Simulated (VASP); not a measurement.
# Bi8Cl8O7 (a cell with a defect) in VASP: notebook

One crystal, Bi8Cl8O7 (a cell with a defect), is run at these levels: PBEsol; tasks: single point.

All numbers are computed with VASP 6.6.1; they aren't measurements. Logs are shortened: lines on timing, memory, paths and dates and some standing lists are left out, and cuts for length are marked.

## (1) The crystal as given

The cell holds a defect, 23 atoms: a = 7.798 Å, b = 7.798 Å, c = 7.387 Å, α = 90.00°, β = 90.00°, γ = 90.00°.

## (2) Single point, PBEsol

INCAR reads:

```
SYSTEM = Bi8Cl8O7
  PREC = Accurate
  ENCUT = 520
  EDIFF = 1E-7
  ISMEAR = 0
  SIGMA = 0.1
  LREAL = Auto
  LASPH = .TRUE.
  NELM = 80
  ALGO = Fast
  ISIF = 2
  LWAVE = .FALSE.
  LCHARG = .FALSE.
  GGA = PS
  NBANDS = 126
```

KPOINTS reads:

```
Automatic mesh
0
G
  2 2 2
  0 0 0
```

POSCAR reads:

```
Bi8Cl8O7
1.0
    7.7979060000      0.0000000000      0.0000000000
    0.0000000000      7.7979060000      0.0000000000
    0.0000000000      0.0000000000      7.3869620000
Bi O Cl
8 7 8
Direct
    0.0031679017      0.2497447392      0.1645759109
    0.2491772791      0.0023739707      0.8347630596
   -0.0017972774      0.7499256852      0.1709254765
    0.2489024618      0.4954898148      0.8355512049
    0.4961414000      0.2498568205      0.1651075232
    0.7489522187     -0.0010583611      0.8290410862
    0.4998161045      0.7497682070      0.1708814801
    0.7489208000      0.5007117295      0.8290972662
   -0.0035857062     -0.0028759003     -0.0000125897
   -0.0040218489      0.5026174976     -0.0001050500
    0.2489396512      0.7495775148      0.0001330723
    0.5015034805     -0.0026413501     -0.0000074456
    0.7492853851      0.2498375846     -0.0002990404
    0.5019506519      0.5023239572      0.0000230135
    0.7488478317      0.7499713385     -0.0001028840
    0.0002367302      0.2497984715      0.6521230243
    0.2486370059      0.0007798247      0.3476086651
    0.0032292002      0.7501025275      0.6527609050
    0.2490122348      0.4986800303      0.3474578589
    0.4979648383      0.2496254764      0.6524239599
    0.7489027182      0.0042761480      0.3469730858
    0.4944442777      0.7500109645      0.6531201866
    0.7486168723      0.4953836325      0.3472936506
```

Potentials or basis: VASP PAW PBE potentials, release 64 (Bi_d, O, Cl).

Started as:

```
$ cat potpaw_PBE.64/Bi_d/POTCAR potpaw_PBE.64/O/POTCAR potpaw_PBE.64/Cl/POTCAR > POTCAR
$ mpirun -np 1 vasp_std > vasp.out
```

OUTCAR:

```text
SYSTEM = Bi8Cl8O7
   PREC = Accurate
   ENCUT = 520
   EDIFF = 1E-7
   ISMEAR = 0
   LREAL = Auto
   LASPH = .TRUE.
   NELM = 80
   ISIF = 2
   GGA = PS

 ion  position               nearest neighbor table
   1  0.003  0.250  0.165-   9 2.32  10 2.32  13 2.32  17 3.04  19 3.04  21 3.07  23 3.07   4 3.64
                             2 3.65   6 3.73   8 3.73   5 3.84   3 3.90   3 3.90
   2  0.249  0.002  0.835-  12 2.32   9 2.32  11 2.32  20 3.05  16 3.05  22 3.05  18 3.06   1 3.65
                             5 3.66   7 3.72   3 3.72   4 3.85   6 3.90   6 3.90
   3  0.998  0.750  0.171-   9 2.30  10 2.31  15 2.32  11 2.33  17 3.06  19 3.06  21 3.07  23 3.07
                             2 3.72   4 3.73   6 3.73   8 3.73   7 3.89   1 3.90   1 3.90   7 3.91
   4  0.249  0.495  0.836-  10 2.32  14 2.32  11 2.32  16 3.04  20 3.05  22 3.07  18 3.07   1 3.64
                             5 3.65   3 3.73   7 3.73   2 3.85   8 3.90   8 3.90
   5  0.496  0.250  0.165-  14 2.32  12 2.32  13 2.32  19 3.05  17 3.05  23 3.06  21 3.06   4 3.65
                             2 3.66   8 3.72   6 3.73   1 3.84   7 3.90   7 3.90
   6  0.749  0.999  0.829-  12 2.31   9 2.31  15 2.32  13 2.33  20 3.06  16 3.06  18 3.06  22 3.07
                             5 3.73   1 3.73   7 3.73   3 3.73   8 3.89   2 3.90   2 3.90   8 3.91
   7  0.500  0.750  0.171-  14 2.31  12 2.31  15 2.32  11 2.33  19 3.06  17 3.06  23 3.07  21 3.07
                             2 3.72   4 3.73   8 3.73   6 3.73   3 3.89   5 3.90   5 3.90   3 3.91
   8  0.749  0.501  0.829-  14 2.30  10 2.30  15 2.32  13 2.33  20 3.06  16 3.06  22 3.07  18 3.07
                             5 3.72   1 3.73   7 3.73   3 3.73   6 3.89   4 3.90   4 3.90   6 3.91
   9  0.996  0.997  1.000-   3 2.30   6 2.31   1 2.32   2 2.32
  10  0.996  0.503  1.000-   8 2.30   3 2.31   4 2.32   1 2.32
  11  0.249  0.750  0.000-   2 2.32   4 2.32   3 2.33   7 2.33
  12  0.502  0.997  1.000-   6 2.31   7 2.31   2 2.32   5 2.32
  13  0.749  0.250  1.000-   5 2.32   1 2.32   8 2.33   6 2.33
  14  0.502  0.502  0.000-   8 2.30   7 2.31   5 2.32   4 2.32
  15  0.749  0.750  1.000-   6 2.32   7 2.32   8 2.32   3 2.32
  16  0.000  0.250  0.652-   4 3.04   2 3.05   6 3.06   8 3.06
  17  0.249  0.001  0.348-   1 3.04   5 3.05   3 3.06   7 3.06
  18  0.003  0.750  0.653-   2 3.06   6 3.06   8 3.07   4 3.07
  19  0.249  0.499  0.347-   1 3.04   5 3.05   7 3.06   3 3.06
  20  0.498  0.250  0.652-   4 3.05   2 3.05   6 3.06   8 3.06
  21  0.749  0.004  0.347-   5 3.06   7 3.07   3 3.07   1 3.07
  22  0.494  0.750  0.653-   2 3.05   6 3.07   8 3.07   4 3.07
  23  0.749  0.495  0.347-   5 3.06   7 3.07   3 3.07   1 3.07

  LATTYP: Found a simple tetragonal cell.
 ALAT       =     7.7979060000
 C/A-ratio  =     0.9473007241

  Lattice vectors:

 A1 = (   7.7979060000,   0.0000000000,   0.0000000000)
 A2 = (   0.0000000000,   7.7979060000,   0.0000000000)
 A3 = (   0.0000000000,   0.0000000000,   7.3869620000)

Analysis of symmetry for initial positions (statically):
=====================================================================
 Subroutine PRICEL returns:
 Original cell was already a primitive cell.

 Routine SETGRP: Setting up the symmetry group for a
 simple tetragonal supercell.

 Subroutine GETGRP returns: Found  1 space group operations
 (whereof  1 operations were pure point group operations)
 out of a pool of 16 trial point group operations.

The static configuration has the point symmetry C_1 .

Analysis of symmetry for dynamics (positions and initial velocities):
=====================================================================
 Subroutine PRICEL returns:
 Original cell was already a primitive cell.

 Routine SETGRP: Setting up the symmetry group for a
 simple tetragonal supercell.

 Subroutine GETGRP returns: Found  1 space group operations
 (whereof  1 operations were pure point group operations)
 out of a pool of 16 trial point group operations.

The dynamic configuration has the point symmetry C_1 .

 Subroutine INISYM returns: Found  1 space group operations
 (whereof  1 operations are pure point group operations),
 and found     1 'primitive' translations

----------------------------------------------------------------------------------------

                                     Primitive cell

  volume of cell :     449.1815

  direct lattice vectors                    reciprocal lattice vectors
     7.797906000  0.000000000  0.000000000     0.128239556  0.000000000  0.000000000
     0.000000000  7.797906000  0.000000000     0.000000000  0.128239556  0.000000000
     0.000000000  0.000000000  7.386962000     0.000000000  0.000000000  0.135373649
[... 66 lines left out ...]
     0.064119778  0.000000000  0.000000000     0.500000000  0.000000000  0.000000000
     0.000000000  0.064119778  0.000000000     0.000000000  0.500000000  0.000000000
     0.000000000  0.000000000  0.067686824     0.000000000  0.000000000  0.500000000

  Length of vectors
     0.064119778  0.064119778  0.067686824

  Shift w.r.t. Gamma in fractional coordinates (k-lattice)
     0.000000000  0.000000000  0.000000000

 Subroutine IBZKPT returns following result:
 ===========================================

 Found      8 irreducible k-points:

 Following reciprocal coordinates:
            Coordinates               Weight
  0.000000  0.000000  0.000000      1.000000
  0.500000  0.000000  0.000000      1.000000
  0.000000  0.500000  0.000000      1.000000
  0.500000  0.500000  0.000000      1.000000
  0.000000  0.000000  0.500000      1.000000
  0.500000  0.000000  0.500000      1.000000
  0.000000  0.500000  0.500000      1.000000
  0.500000  0.500000  0.500000      1.000000
   k-points           NKPTS =      8   k-points in BZ     NKDIM =      8   number of bands    NBANDS=    126
   number of dos      NEDOS =    301   number of ions     NIONS =     23
   total plane-waves  NPLWV = 201600
   dimension x,y,z NGX =    60 NGY =   60 NGZ =   56
   dimension x,y,z NGXF=   120 NGYF=  120 NGZF=  112
   ions per type =               8   7   8
   NGX,Y,Z   is equivalent  to a cutoff of  12.79, 12.79, 12.60 a.u.
   NGXF,Y,Z  is equivalent  to a cutoff of  25.58, 25.58, 25.21 a.u.
 SYSTEM =  Bi8Cl8O7
   PREC   = accura    normal or accurate (medium, high low for compatibility)
   ISTART =      0    job   : 0-new  1-cont  2-samecut
   ICHARG =      2    charge: 1-file 2-atom 10-const
   ISPIN  =      1    spin polarized calculation?
   LNONCOLLINEAR =      F non collinear calculations
   LSORBIT =      F    spin-orbit coupling
   LASPH  =      T    aspherical Exc in radial PAW
   ENCUT  =  520.0 eV  38.22 Ry    6.18 a.u.  14.50 14.50 13.73*2*pi/ulx,y,z
   NELM   =     80;   NELMIN=  2; NELMDL= -5     # of ELM steps
   EDIFF  = 0.1E-06   stopping-criterion for ELM
   LREAL  =      T    real-space projection
   EDIFFG = 0.1E-05   stopping-criterion for IOM
   NSW    =      0    number of steps for IOM
   IBRION =     -1    ionic relax: 0-MD 1-quasi-New 2-CG
   NFREE  =      0    steps in history (QN), initial steepest desc. (CG)
   ISIF   =      2    stress and relaxation
   ISYM   =      2    0-nonsym 1-usesym 2-fastsym
   POTIM  = 0.5000    time-step for ionic-motion
   TEBEG  =    0.0;   TEEND  =   0.0 temperature during run
   PSTRESS=    0.0 pullay stress
   NELECT =     218.0000    total number of electrons
   NUPDOWN=      -1.0000    fix difference up-down
   EMIN   =  10.00;   EMAX   =-10.00  energy-range for DOS
   EFERMI =   0.00;   METHOD = LEGACY
   ISMEAR =     0;   SIGMA  =   0.10  broadening in eV -4-tet -1-fermi 0-gaus
   EFERMI_NEDOS =   21; number of points for ismear=-14 and -15
   IALGO  =     68    algorithm
   IMIX   =      4    mixing-type and parameters
     AMIX     =   0.40;   BMIX     =  1.00
     AMIX_MAG =   1.60;   BMIX_MAG =  1.00
  volume/ion in A,a.u.               =      19.53       131.79
  Fermi-wavevector in a.u.,A,eV,Ry     =   1.286529  2.431188 22.519790  1.655158
  Thomas-Fermi vector in A             =   2.418598
   LORBIT       =      0    0 simple, 1 ext, 2 COOP (PROOUT), +10 PAW based schemes
   GGA     = PS    functional components
   LHFCALC =     F    Hartree Fock is set to
   AEXX    =    0.0000 exact exchange contribution
   IVDW    =     0    specifies the selected vdW correction
   LEPSILON=     F    determine dielectric tensor
   LRPA    =     F    only Hartree local field effects (RPA)
 non-spin polarized calculation
 RMM-DIIS sequential band-by-band and
 Gauss-broadening in eV      SIGMA  =   0.10
  energy-cutoff  :      520.00
  volume of cell :      449.18
 maximum number of plane-waves:     12131
 NGX is ok and might be reduce to    60
   NGX = 29   NGY = 29   NGZ = 27

 number of electron     217.9999958 magnetization

 Free energy of the ion-electron system (eV)
  ---------------------------------------------------
  ext. energy  EPLUGINS =         0.00000000
  ---------------------------------------------------
  free energy    TOTEN  =      -114.35497066 eV

  energy without entropy =     -114.35497066  energy(sigma->0) =     -114.35497066

 E-fermi :   6.6599     XC(G=0): -10.3841

 val. band max:        6.1300275431   @ k =   0.5000   0.0000   0.0000
 cond. band min:       7.2767786742   @ k =   0.5000   0.0000   0.5000
 fundamental gap:      1.1467511311
 Fermi energy:         6.6598783014

 k-point     1 :       0.0000    0.0000    0.0000
  band No.  band energies     occupation
      1     -17.4362      2.00000
      2     -17.4326      2.00000
      3     -17.4005      2.00000
      4     -17.3744      2.00000
      5     -17.3738      2.00000
      6     -17.3548      2.00000
[... 981 lines left out ...]
    120       9.5641      0.00000
    121       9.6454      0.00000
 [bands above 121 left out]

------------------------ aborting loop because EDIFF is reached ----------------------------------------

  FORCE on cell =-STRESS in cart. coord.  units (eV):
  Direction    XX          YY          ZZ          XY          YZ          ZX
  --------------------------------------------------------------------------------------
  -------------------------------------------------------------------------------------
  Total       -3.3535650     -3.3491862     -0.7482444      0.0021279      0.0128536      0.0182867
  in kB      -11.9617703    -11.9461515     -2.6688995      0.0075901      0.0458472      0.0652267
  external PRESSURE =      -8.8589404 kB  Pullay stress =       0.0000000 kB

 VOLUME and BASIS-vectors are now :
 -----------------------------------------------------------------------------
  energy-cutoff  :      520.00
  volume of cell :      449.18
      direct lattice vectors                 reciprocal lattice vectors
     7.797906000  0.000000000  0.000000000     0.128239556  0.000000000  0.000000000
     0.000000000  7.797906000  0.000000000     0.000000000  0.128239556  0.000000000
     0.000000000  0.000000000  7.386962000     0.000000000  0.000000000  0.135373649

 POSITION                                       TOTAL-FORCE (eV/Angst)
 -----------------------------------------------------------------------------------
      0.02470      1.94749      1.21572         0.025951      0.008955      0.031650
      1.94306      0.01851      6.16636        -0.009396      0.024891     -0.043346
      7.78389      5.84785      1.26262        -0.009499     -0.006004      0.030671
      1.94092      3.86378      6.17218        -0.002157     -0.026828     -0.039227
      3.86886      1.94836      1.21964        -0.015589      0.005678      0.032811
      5.84026      7.78965      6.12410         0.004711      0.006729     -0.029633
[... 15 lines left out ...]
      3.85563      5.84852      4.82457         0.001547      0.003539     -0.011137
      5.83764      3.86296      2.56544        -0.000891      0.007676      0.002745
 -----------------------------------------------------------------------------------
    total drift:                                0.010608      0.002638      0.004632

  FREE ENERGIE OF THE ION-ELECTRON SYSTEM (eV)
  ---------------------------------------------------
  free  energy   TOTEN  =      -114.3549706633 eV

  energy  without entropy=     -114.3549706633  energy(sigma->0) =     -114.35497066
```

It took 5.8 min on 1 thread of Intel Xeon 6975P-C (Granite Rapids), shared host; peak memory 0.61 GiB.

Results:

```
Free energy            : -114.3550 eV
Pressure               : -0.9 GPa
Largest force          : 0.051 eV/Å
Band gap on the k mesh : 1.15 eV, indirect (least direct gap 1.46 eV)
```

Forces on the atoms (eV/Å):
```
Bi   0.026  0.009  0.032
Bi  -0.009  0.025 -0.043
Bi  -0.009 -0.006  0.031
Bi  -0.002 -0.027 -0.039
Bi  -0.016  0.006  0.033
Bi   0.005  0.007 -0.030
Bi   0.003 -0.001  0.037
Bi   0.014 -0.011 -0.037
O   -0.001 -0.018 -0.008
O   -0.003  0.014  0.006
O    0.005  0.001  0.018
O    0.003 -0.018  0.001
O   -0.012 -0.006 -0.009
O    0.001  0.016  0.007
O    0.001 -0.002  0.007
Cl   0.004  0.000  0.002
Cl   0.006  0.006  0.003
Cl  -0.001  0.000 -0.006
Cl   0.001 -0.001  0.005
Cl  -0.011  0.001 -0.006
Cl  -0.004 -0.006  0.006
Cl   0.002  0.004 -0.011
Cl  -0.001  0.008  0.003
```

Levels at points of the mesh, in eV from the valence-band top:
| k point | band 107 | band 108 | band 109 | band 110 | band 111 | band 112 |
| --- | --- | --- | --- | --- | --- | --- |
| (0.00, 0.00, 0.00) | -1.91 | -1.83 | -0.45 | 1.61 | 1.66 | 2.03 |
| (0.50, 0.00, 0.00) | -2.08 | -2.07 | 0.00 | 1.56 | 1.68 | 1.74 |
| (0.00, 0.50, 0.00) | -2.08 | -2.07 | 0.00 | 1.55 | 1.68 | 1.74 |
| (0.50, 0.50, 0.00) | -2.19 | -2.12 | -0.37 | 1.90 | 2.01 | 2.01 |
| (0.00, 0.00, 0.50) | -1.85 | -1.79 | -0.57 | 1.15 | 1.45 | 1.73 |
| (0.50, 0.00, 0.50) | -2.11 | -1.91 | -0.32 | 1.15 | 1.21 | 2.27 |
| (0.00, 0.50, 0.50) | -2.10 | -1.91 | -0.32 | 1.15 | 1.21 | 2.27 |
| (0.50, 0.50, 0.50) | -2.13 | -2.06 | -0.68 | 1.56 | 1.56 | 1.73 |

Caveat: the k mesh is coarse (spacing up to 0.43 Å⁻¹), so the values aren't converged; the PAW data sets were made with another functional, which shifts forces and pressure a little; spin-orbit coupling is left out, which as a rule narrows the gap of such compounds by several tenths of an eV.

## (3) Single point, PBEsol

INCAR reads:

```
SYSTEM = Bi8Cl8O7
ALGO = Fast
EDIFF = 1E-7
ENCUT = 520
GGA = PS
ISIF = 2
ISMEAR = 0
LASPH = .TRUE.
LCHARG = .FALSE.
LREAL = Auto
LWAVE = .FALSE.
NBANDS = 126
NELM = 100
PREC = Accurate
SIGMA = 0.1
```

KPOINTS reads:

```
k-points
0
G
  2 2 2
  0 0 0
```

POSCAR reads:

```
Bi8Cl8O7
1.0
    7.7979060000      0.0000000000      0.0000000000
    0.0000000000      7.7979060000      0.0000000000
    0.0000000000      0.0000000000      7.3869620000
Bi O Cl
8 7 8
Direct
    0.0039409298      0.2299342926      0.1840610524
    0.2454475599      0.0021030005      0.8233432093
    0.0020668369      0.7329158623      0.1544449531
    0.2690604375      0.4951648558      0.8156516847
    0.4973477495      0.2533667372      0.1763658727
    0.7434468946      0.0063882535      0.8334975867
    0.4928687266      0.7552708381      0.1663736730
    0.7656354155      0.4968709548      0.8459810677
    0.0003331664     -0.0038300026     -0.0001093819
    0.0295947399      0.4692976550     -0.0001322601
    0.2513677390      0.7463990974     -0.0128427627
    0.4915988985      0.0072112949      0.0000660623
    0.7524962471      0.2471952086      0.0128778245
    0.5026473774      0.4984836955     -0.0001767980
    0.7432915965      0.7556674830     -0.0002557208
   -0.0033105041      0.2437863447      0.6407533977
    0.2510139260     -0.0042693513      0.3526916749
    0.0003784349      0.7438303309      0.6588326839
    0.2549821709      0.5023601208      0.3592441656
    0.5028869289      0.2475422248      0.6472325159
    0.7407143661      0.0000688646      0.3490750325
    0.4980308816      0.7581427629      0.6509474396
    0.7547044040      0.4986024453      0.3409914658
```

Potentials or basis: VASP PAW PBE potentials, release 64 (Bi_d, O, Cl).

Started as:

```
$ cat potpaw_PBE.64/Bi_d/POTCAR potpaw_PBE.64/O/POTCAR potpaw_PBE.64/Cl/POTCAR > POTCAR
$ mpirun -np 1 vasp_std > vasp.out
```

Wall time 7.5 min (1 thread of Intel Xeon 6975P-C (Granite Rapids), shared host); peak memory 0.62 GiB.

Results (log left out):

```
Free energy            : -113.8392 eV
Pressure               : -0.9 GPa
Largest force          : 1.373 eV/Å
Band gap on the k mesh : 0.66 eV, indirect (least direct gap 1.06 eV)
```

Forces in eV/Å, atoms in the order of the input:
```
Bi   0.204  0.141 -0.210
Bi   0.017  0.313  0.252
Bi   0.266  0.236  0.347
Bi  -0.179 -0.172  0.208
Bi  -0.349 -0.024 -0.223
Bi   0.107 -0.114 -0.078
Bi   0.084 -0.083  0.074
Bi  -0.198 -0.245 -0.378
O   -0.126 -0.109  0.029
O   -0.979  0.962  0.007
O    0.001  0.035  0.114
O    0.372 -0.364 -0.005
O   -0.044  0.019 -0.116
O    0.119  0.115 -0.016
O    0.456 -0.463  0.010
Cl  -0.024  0.036  0.060
Cl  -0.060 -0.151  0.044
Cl  -0.025 -0.015  0.023
Cl  -0.035  0.016 -0.066
Cl   0.154  0.063 -0.051
Cl   0.145 -0.069 -0.040
Cl   0.079 -0.148  0.038
Cl   0.015  0.019 -0.024
```

Stress tensor (GPa, compression positive):
```
-1.17  0.39  0.13
 0.39 -1.18  0.15
 0.13  0.15 -0.21
```

Levels at points of the mesh, in eV from the valence-band top:
| k point | band 106 | band 107 | band 108 | band 109 | band 110 | band 111 | band 112 | band 113 |
| --- | --- | --- | --- | --- | --- | --- | --- | --- |
| (0.00, 0.00, 0.00) | -2.46 | -2.39 | -2.33 | -0.59 | 0.97 | 1.12 | 1.54 | 1.72 |
| (0.50, 0.00, 0.00) | -2.64 | -2.56 | -2.55 | 0.00 | 1.06 | 1.14 | 1.38 | 1.99 |
| (0.00, 0.50, 0.00) | -2.64 | -2.56 | -2.55 | 0.00 | 1.06 | 1.15 | 1.37 | 1.99 |
| (0.50, 0.50, 0.00) | -2.66 | -2.64 | -2.58 | -0.39 | 1.29 | 1.46 | 1.68 | 1.73 |
| (0.00, 0.00, 0.50) | -2.44 | -2.34 | -2.33 | -0.79 | 0.66 | 0.99 | 1.14 | 1.48 |
| (0.50, 0.00, 0.50) | -2.79 | -2.56 | -2.43 | -0.33 | 0.81 | 0.81 | 1.59 | 1.65 |
| (0.00, 0.50, 0.50) | -2.79 | -2.56 | -2.43 | -0.33 | 0.81 | 0.82 | 1.59 | 1.65 |
| (0.50, 0.50, 0.50) | -2.62 | -2.61 | -2.58 | -0.88 | 1.01 | 1.14 | 1.17 | 1.51 |

Caveat: the k mesh is coarse (spacing up to 0.43 Å⁻¹), so the values aren't converged; the PAW data sets were made with another functional, which shifts forces and pressure a little; spin-orbit coupling is left out, which as a rule narrows the gap of such compounds by several tenths of an eV.

[end of part 1 of 3]
